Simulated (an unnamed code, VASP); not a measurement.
# HfSO (P2_13): VASP beside the unnamed code, part 2 of 2

Wanted: the spread between two codes on one cell, functional and k mesh. The cell is taken from a series of runs on this material, whose earlier steps may have relaxed, scaled, displaced or heated it; both programs get it as it stands.

VASP 6.6.1 and the unnamed code.

So far: Set-up; VASP: relaxation of cell and atoms, r2SCAN.

## (3) the unnamed code: relaxation of cell and atoms, r2SCAN

Level of this step: the unnamed code beside VASP: Kohn-Sham DFT, plane waves, r2SCAN (unnamed code).

The unnamed code runs on its PAW soft_1 files.

The same cell, functional, mesh and smearing now go to the unnamed code.

Input file input.yaml:

```yaml
crystal:
  lattice:
    - [5.6596574, 0.0, 0.0]
    - [0.0, 5.6596574, 0.0]
    - [0.0, 0.0, 5.6596574]
  atoms:
    - { symbol: Hf, position: [0.67952673, 0.82047327, 0.17952673] }
    - { symbol: Hf, position: [0.82047327, 0.17952673, 0.67952673] }
    - { symbol: Hf, position: [0.17952673, 0.67952673, 0.82047327] }
    - { symbol: Hf, position: [0.32047327, 0.32047327, 0.32047327] }
    - { symbol: S, position: [0.91839036, 0.41839036, 0.08160964] }
    - { symbol: S, position: [0.08160964, 0.91839036, 0.41839036] }
    - { symbol: S, position: [0.41839036, 0.08160964, 0.91839036] }
    - { symbol: S, position: [0.58160964, 0.58160964, 0.58160964] }
    - { symbol: O, position: [0.40488942, 0.59511058, 0.09511058] }
    - { symbol: O, position: [0.59511058, 0.09511058, 0.40488942] }
    - { symbol: O, position: [0.90488942, 0.90488942, 0.90488942] }
    - { symbol: O, position: [0.09511058, 0.40488942, 0.59511058] }
basis:
  ecutwfc: 500
  xc_grid: 2
hamiltonian:
  xc: r2scan
  pseudopotentials: { kind: paw, paw: { folder: soft_1 } }
kpoints:
  mp_grid: { grid: [5, 5, 5] }
scf:
  occupations: { method: fermi_dirac, width: 0.01 }
  max_iter: 150
output:
  forces: true
  stress: true
relax:
  f_tol: 0.01
  max_steps: 60
  cell: {}
checkpoint:
  write: "../r2scan.run"
  compress: false
  write_wavefunctions: false
  write_every: 100000
```

Run with:

```console
> dft run input.yaml --threads 4 --pin off --max-ram 6594MiB --backend cpu --events-out ev --progress --plain --runs-dir out
```

Numbers of over 12 decimals in the logs are rounded to 6 here.

What it wrote:

```text
Engine: dft, aarch64-unknown-linux-gnu
Pseudopotentials: kind: paw
Pseudopotential: Hf, paw, valence charge 26, recommended cutoff 500 eV (meta_gga), soft_1/Hf.paw
Pseudopotential: S, paw, valence charge 6, recommended cutoff 500 eV (meta_gga), soft_1/S.paw
Pseudopotential: O, paw, valence charge 6, recommended cutoff 500 eV (meta_gga), soft_1/O.paw
Functional definition: r2SCAN
  parameter k0 = 0.174
  parameter k1 = 0.065
  parameter a1 = 4.9479
  exchange = r2scan_x(k0 = k0, k1 = k1, a1 = a1)
  correlation = r2scan_c
Crystal: 12 atoms, lattice volume = 181.289 Å³
Basis set: ecut = 500 eV, 4625 PW (Γ), exchange–correlation on 90×90×90 points (8 copies of the dense FFT grid, shifted against one another)
Bands: 92, of which v1, the nominal top of the filled ones, is band 76 counted from 1 (75 counted from 0)
Symmetry: 12 space group operations
Space group: P213 (ITA 198), of the structure as read, at distance tolerance 5.7e-5 Å
k-points: 11 of 125 (time reversal used)
Non-local potential: Hf, projectors of the file, l = 0: 3, l = 1: 2, l = 2: 2, l = 3: 3
Non-local potential: S, projectors of the file, l = 0: 2, l = 1: 2, l = 2: 1
Non-local potential: O, projectors of the file, l = 0: 2, l = 1: 2, l = 2: 1
PAW form: soft (Blöchl's): semilocal exchange-correlation on the pseudo side does not see the compensation charge
PAW frozen core: Hf, regenerated for the run's functional (the file was generated under x = pbe(κ = 0.804, μ = 0.219515), c = pbe(β = 0.066725))
PAW frozen core: S, regenerated for the run's functional (the file was generated under x = pbe(κ = 0.804, μ = 0.219515), c = pbe(β = 0.066725))
PAW frozen core: O, regenerated for the run's functional (the file was generated under x = pbe(κ = 0.804, μ = 0.219515), c = pbe(β = 0.066725))
PAW one-centre angular grid: Hf, 974 points (default); XC on 224 Gauss nodes
PAW one-centre angular grid: S, 302 points (default); XC on 160 Gauss nodes
PAW one-centre angular grid: O, 302 points (default); XC on 160 Gauss nodes
Initial density: superposition of atomic densities (chi_scale 0.1, normalization cell, long waves kept (reshape's long-wave potential 0.00 eV rms))
Initial wavefunctions: pseudopotential atomic-orbital guess
Functional: x = r2scan, c = r2scan; τ floored in thin density (d = 2e-4 eV/Å³)
SCF iter   1: F=—  HF=-68856.850273 eV  |F-HF|=—  |Δ(HF+E_count)|=         —  Δρ=7.54e-2  dr2=8.41e0  dr2_τ=2.90e-1  ethr=3.10e-3  ⟨swp⟩=6.0  Hψ=3732  notcnv=0
preconditioner: auto → Resta (q_TF=auto, 2.649 Å⁻¹)  ε∞=4.2  [insulator: Δε(μ)=2.892 eV  Ē_g=18.503 eV  σ=0.010 eV  W_gap=1.00  n_scr=56 (ndim 8)  ℏωp=33.1 eV  f_vac=0.000  D(μ)=0.00/eV (n_scr^D=0)  ε∞_Penn≈4.2]
SCF iter   2: F=—  HF=-68856.021718 eV  |F-HF|=—  |Δ(HF+E_count)|=   8.29e-1  Δρ=3.48e-2  dr2=1.78e0  dr2_τ=1.96e-1  ethr=3.10e-3  ⟨swp⟩=3.0  Hψ=2108  notcnv=0  defer=123
SCF iter   3: F=—  HF=-68855.953958 eV  |F-HF|=—  |Δ(HF+E_count)|=   6.78e-2  Δρ=1.95e-2  dr2=5.53e-1  dr2_τ=4.06e-2  ethr=1.17e-3  ⟨swp⟩=2.0  Hψ=1602  notcnv=0  defer=79
automatic band count: iteration 3 solves 88 bands in place of 92: the levels show a gap, and the empty bands left out lie too high to hold charge; the band table lists the bands solved (type scf.n_extra_bands for more)
SCF iter   4: F=—  HF=-68856.004255 eV  |F-HF|=—  |Δ(HF+E_count)|=   5.03e-2  Δρ=5.76e-3  dr2=3.54e-2  dr2_τ=4.45e-3  ethr=3.64e-4  ⟨swp⟩=3.0  Hψ=1827  notcnv=0  defer=79
SCF iter   5: F=—  HF=-68856.010971 eV  |F-HF|=—  |Δ(HF+E_count)|=   6.72e-3  Δρ=1.94e-3  dr2=6.13e-3  dr2_τ=6.07e-4  ethr=2.33e-5  ⟨swp⟩=2.5  Hψ=1609  notcnv=0  defer=79
SCF iter   6: F=—  HF=-68856.008942 eV  |F-HF|=—  |Δ(HF+E_count)|=   2.03e-3  Δρ=4.09e-4  dr2=2.72e-4  dr2_τ=3.94e-5  ethr=4.03e-6  ⟨swp⟩=2.0  Hψ=1885  notcnv=0  defer=79
SCF iter   7: F=—  HF=-68856.009160 eV  |F-HF|=—  |Δ(HF+E_count)|=   2.18e-4  Δρ=1.79e-4  dr2=5.26e-5  dr2_τ=4.38e-6  ethr=1.79e-7  ⟨swp⟩=2.0  Hψ=1725  notcnv=0  defer=79
SCF iter   8: F=—  HF=-68856.009039 eV  |F-HF|=—  |Δ(HF+E_count)|=   1.21e-4  Δρ=2.56e-5  dr2=1.10e-6  dr2_τ=1.13e-7  ethr=3.46e-8  ⟨swp⟩=2.0  Hψ=1767  notcnv=0  defer=79
SCF iter   9: F=—  HF=-68856.009039 eV  |F-HF|=—  |Δ(HF+E_count)|=   5.10e-7  Δρ=8.01e-6  dr2=1.02e-7  dr2_τ=5.72e-9  ethr=6.58e-11  ⟨swp⟩=4.0  Hψ=5187  notcnv=0
SCF iter  10: F=-68856.009039 eV  HF=-68856.009039 eV  |F-HF|=6.26e-10  |Δ(HF+E_count)|=   1.38e-8  Δρ=1.21e-6  dr2=1.93e-9  dr2_τ=3.18e-10  ethr=6.58e-11  ⟨swp⟩=4.4  Hψ=3530  notcnv=0
SCF 1 converged in 10 iterations: F = -68856.009039 eV  dr2 = 1.93e-9
  greatest PAW one-centre occupation: 0.999 electrons in one spin orbital (limit 2), on the Hf atom at site 2 (counted from 0), in its partial waves of l = 3
[...]
automatic band count: iteration 1 solves 88 bands in place of 92: the levels show a gap, and the empty bands left out lie too high to hold charge; the band table lists the bands solved (type scf.n_extra_bands for more)
preconditioner: auto → Resta (q_TF=auto, 2.644 Å⁻¹)  ε∞=4.7  [insulator: Δε(μ)=3.283 eV  Ē_g=17.124 eV  σ=0.010 eV  W_gap=1.00  n_scr=56 (ndim 8)  ℏωp=32.9 eV  f_vac=0.000  D(μ)=0.00/eV (n_scr^D=0)  ε∞_Penn≈4.7]
SCF iter   2: F=—  HF=-68856.021452 eV  |F-HF|=—  |Δ(HF+E_count)|=   5.43e-3  Δρ=4.87e-4  dr2=3.22e-4  dr2_τ=2.72e-5  ethr=8.90e-7  ⟨swp⟩=2.1  Hψ=1937  notcnv=0
SCF iter   3: F=—  HF=-68856.021323 eV  |F-HF|=—  |Δ(HF+E_count)|=   1.29e-4  Δρ=2.46e-4  dr2=1.03e-4  dr2_τ=1.33e-5  ethr=2.12e-7  ⟨swp⟩=2.0  Hψ=1760  notcnv=0
SCF iter   4: F=—  HF=-68856.021296 eV  |F-HF|=—  |Δ(HF+E_count)|=   2.70e-5  Δρ=7.93e-5  dr2=1.03e-5  dr2_τ=6.31e-7  ethr=6.78e-8  ⟨swp⟩=2.0  Hψ=1624  notcnv=0
SCF iter   5: F=—  HF=-68856.021298 eV  |F-HF|=—  |Δ(HF+E_count)|=   1.97e-6  Δρ=2.76e-5  dr2=1.28e-6  dr2_τ=2.20e-7  ethr=6.76e-9  ⟨swp⟩=2.0  Hψ=1801  notcnv=0
SCF iter   6: F=-68856.021298 eV  HF=-68856.021298 eV  |F-HF|=5.13e-8  |Δ(HF+E_count)|=   1.76e-7  Δρ=1.68e-5  dr2=3.39e-7  dr2_τ=3.66e-8  ethr=7.89e-10  ⟨swp⟩=5.0  Hψ=4314  notcnv=0
SCF 3 converged in 6 iterations: F = -68856.021298 eV  dr2 = 3.39e-7
  greatest PAW one-centre occupation: 0.999 electrons in one spin orbital (limit 2), on the Hf atom at site 0 (counted from 0), in its partial waves of l = 3
relax step   3: F+E_penalty+E_count = -68856.02129751 eV  Δ(F+E_penalty+E_count) = -4.142e-3 eV  max|allowed force component| = 1.134e-2 eV/Å  Δτ_max = 0.0047 Å  P = +0.000 GPa  Ω = 183.422 Å³  energy of the carried Pulay correction = -6.694e-4 eV  (6 SCF iters, dr2 threshold 1.20e-6 eV, accepted)
[...]
relax step   4: F+E_penalty+E_count = -68856.02138865 eV  Δ(F+E_penalty+E_count) = -9.114e-5 eV  max|allowed force component| = 6.016e-3 eV/Å  Δτ_max = 0.0010 Å  P = +0.018 GPa  Ω = 183.359 Å³  energy of the carried Pulay correction = -6.499e-4 eV  (6 SCF iters, dr2 threshold 8.03e-9 eV, accepted)
[...]
relax step   5: F+E_penalty+E_count = -68856.02207998 eV  Δ(F+E_penalty+E_count) = -6.913e-4 eV  max|allowed force component| = 5.970e-3 eV/Å  Δτ_max = 0.0000 Å  P = +0.016 GPa  Ω = 183.359 Å³  stress off target by 1.57e-2 GPa  SCF on the basis re-selected at this cell (its energy is not comparable with the rows above)  (5 SCF iters)
basis re-selected at this cell: Δ(F+E_penalty+E_count) = -6.913e-4 eV, ΔP = -0.002 GPa vs the last step (what re-selecting the basis moved, of the pressure what is left beyond the Pulay correction that the steps carried, after the strain that the cell walked since its last selection, with what the two solves' SCF thresholds leave and, on support functions, any second-order correction that the steps lacked; it is no m [...]
SCF converged after 5 iterations
Free energy (F): -68856.022080 eV
Harris-Foulkes:  -68856.022080 eV  (|F-HF|=2.47e-10)
Internal energy: -68856.022080 eV  (E = F + TS)
E sigma→0 (E₀):  -68856.022080 eV
Fermi energy:    13.326062 eV
--- Per-component energies (eV) ---
  E_band       = -524.643801
  E_kinetic    = 2724.341490
  E_local      = -32063.311010  (includes V_loc(G=0)·N_el)
  E_nonlocal   = 580.492828
  E_hartree    = 15252.431502
  E_xc         = -1630.941913
  E_vxc        = -1889.628363  (∫ρ·V_xc dr)
  E_paw        = -34014.093582  (= ΣΔE_a)
  E_vpaw       = -479.154140  (= ΣTr[D̂ρ^β])
  E_aug_tail   = 0.001326  (compensation charges beyond the density's cutoff)
  E_vtau       = 97.751611  (kinetic-family band-sum trace: ∫τ·v_τ [+ j·A + Jᵃ·Aᵃ] dr)
  E_ewald      = -19705.662105
  E_core_change = 0.719385  (= ΣΔE_core)
  E_smearing   = -0.000000  (= −TS)
  E_closure    = 0.000000  (closes the sum)
  Σ components = -68856.022080   (vs F -68856.022080, Δ=0.00e0)
--- Forces (eV/Å), atoms counted from 1 ---
  atom   1  Hf     0.00597007    -0.00597007     0.00597007
  atom   2  Hf    -0.00597007     0.00597007     0.00597007
  atom   3  Hf     0.00597007     0.00597007    -0.00597007
  atom   4  Hf    -0.00597007    -0.00597007    -0.00597007
  atom   5  S     -0.00186319    -0.00186319     0.00186319
  atom   6  S      0.00186319    -0.00186319    -0.00186319
  atom   7  S     -0.00186319     0.00186319    -0.00186319
  atom   8  S      0.00186319     0.00186319     0.00186319
  atom   9  O     -0.00099099     0.00099099     0.00099099
  atom  10  O      0.00099099     0.00099099    -0.00099099
  atom  11  O     -0.00099099    -0.00099099    -0.00099099
  atom  12  O      0.00099099    -0.00099099     0.00099099
  max |Σ_I F_I| component: 1.00e-16 eV/Å
--- Stress (GPa, compression-positive) ---
        0.015664      -0.000000       0.000000
       -0.000000       0.015664       0.000000
        0.000000       0.000000       0.015664
  P = ⅓ Tr σ = 0.0157 GPa (0.157 kbar)
--- Relaxed structure (4 steps of the walk, 4 accepted, 1 SCFs on fresh bases) ---
  F+E_penalty+E_count = -68856.02207998 eV   max|allowed force component| = 5.970e-3 eV/Å   (the final SCF, on the basis selected at the relaxed cell)
  cell:  # Å, volume = 183.3593 Å³
    - [5.681125, 0, 0]
    - [0, 5.681125, 0]
    - [0, 0, 5.681125]
  atoms:
    - { symbol: Hf, position: [0.679855, 0.820145, 0.179855] }
    - { symbol: Hf, position: [0.820145, 0.179855, 0.679855] }
    - { symbol: Hf, position: [0.179855, 0.679855, 0.820145] }
    - { symbol: Hf, position: [0.320145, 0.320145, 0.320145] }
    - { symbol: S, position: [0.918809, 0.418809, 0.081191] }
    - { symbol: S, position: [0.081191, 0.918809, 0.418809] }
    - { symbol: S, position: [0.418809, 0.081191, 0.918809] }
    - { symbol: S, position: [0.581191, 0.581191, 0.581191] }
    - { symbol: O, position: [0.404823, 0.595177, 0.095177] }
    - { symbol: O, position: [0.595177, 0.095177, 0.404823] }
    - { symbol: O, position: [0.904823, 0.904823, 0.904823] }
    - { symbol: O, position: [0.095177, 0.404823, 0.595177] }
```

Wall time 52 s (4 threads of Arm Neoverse V1, shared host); peak memory 0.85 GiB.

Reading the cycles: dr2 is the Hartree energy of the density residual (eV), the measure of convergence; HF is the Harris–Foulkes estimate of the energy, which meets the free energy F at convergence.

## (4) Comparison

Known differences besides the potentials themselves: VASP keeps PBE cores, the unnamed code makes them for the functional; the data sets hold 152 valence electrons in the unnamed code (on its PAW soft_1 files) and 88 in VASP; the cutoff is 500 eV in the unnamed code and 660 eV in VASP; the unnamed code adds a Pulay correction to the stress that steers its cell, VASP none. Total energies have different zeros and are not compared.

Both answers:

```
                                         quantity  unnamed   VASP  difference
                                      volume (Å³)  183.36  181.27     +1.15 %
edge a after relaxation, in the typed setting (Å)   5.681   5.660     +0.38 %
```

## (5) Results

```
difference in volume (relaxation of cell and atoms, r2SCAN) : 1.2 %
```

What this shows: The difference in volume is 1.2 % (relaxation of cell and atoms, r2SCAN), at about the 1.2 % picked in this series as the mark of a large difference, as far as the stopping tolerances let one tell. The data sets hold unlike numbers of valence electrons (152 in the unnamed code and 88 in VASP), so part of the differences may come from the potentials. How closely two codes agree says nothing of how well the functional describes the real material.

[Lines on the potential files, build, host, timing and source positions are cut from VASP's logs without a mark.]

[Logs are printed without paths, hosts, clocks, repeated set-up lines and the standing remarks that a program may print on its own settings, such as how far it seeks lower states.]

[Hosts, paths, dates, database ids (printed as entryN), source tags and the programs' standing remarks are cut or masked in the printed files.]

[VASP runs that did not converge can be left out without a line of their own.]
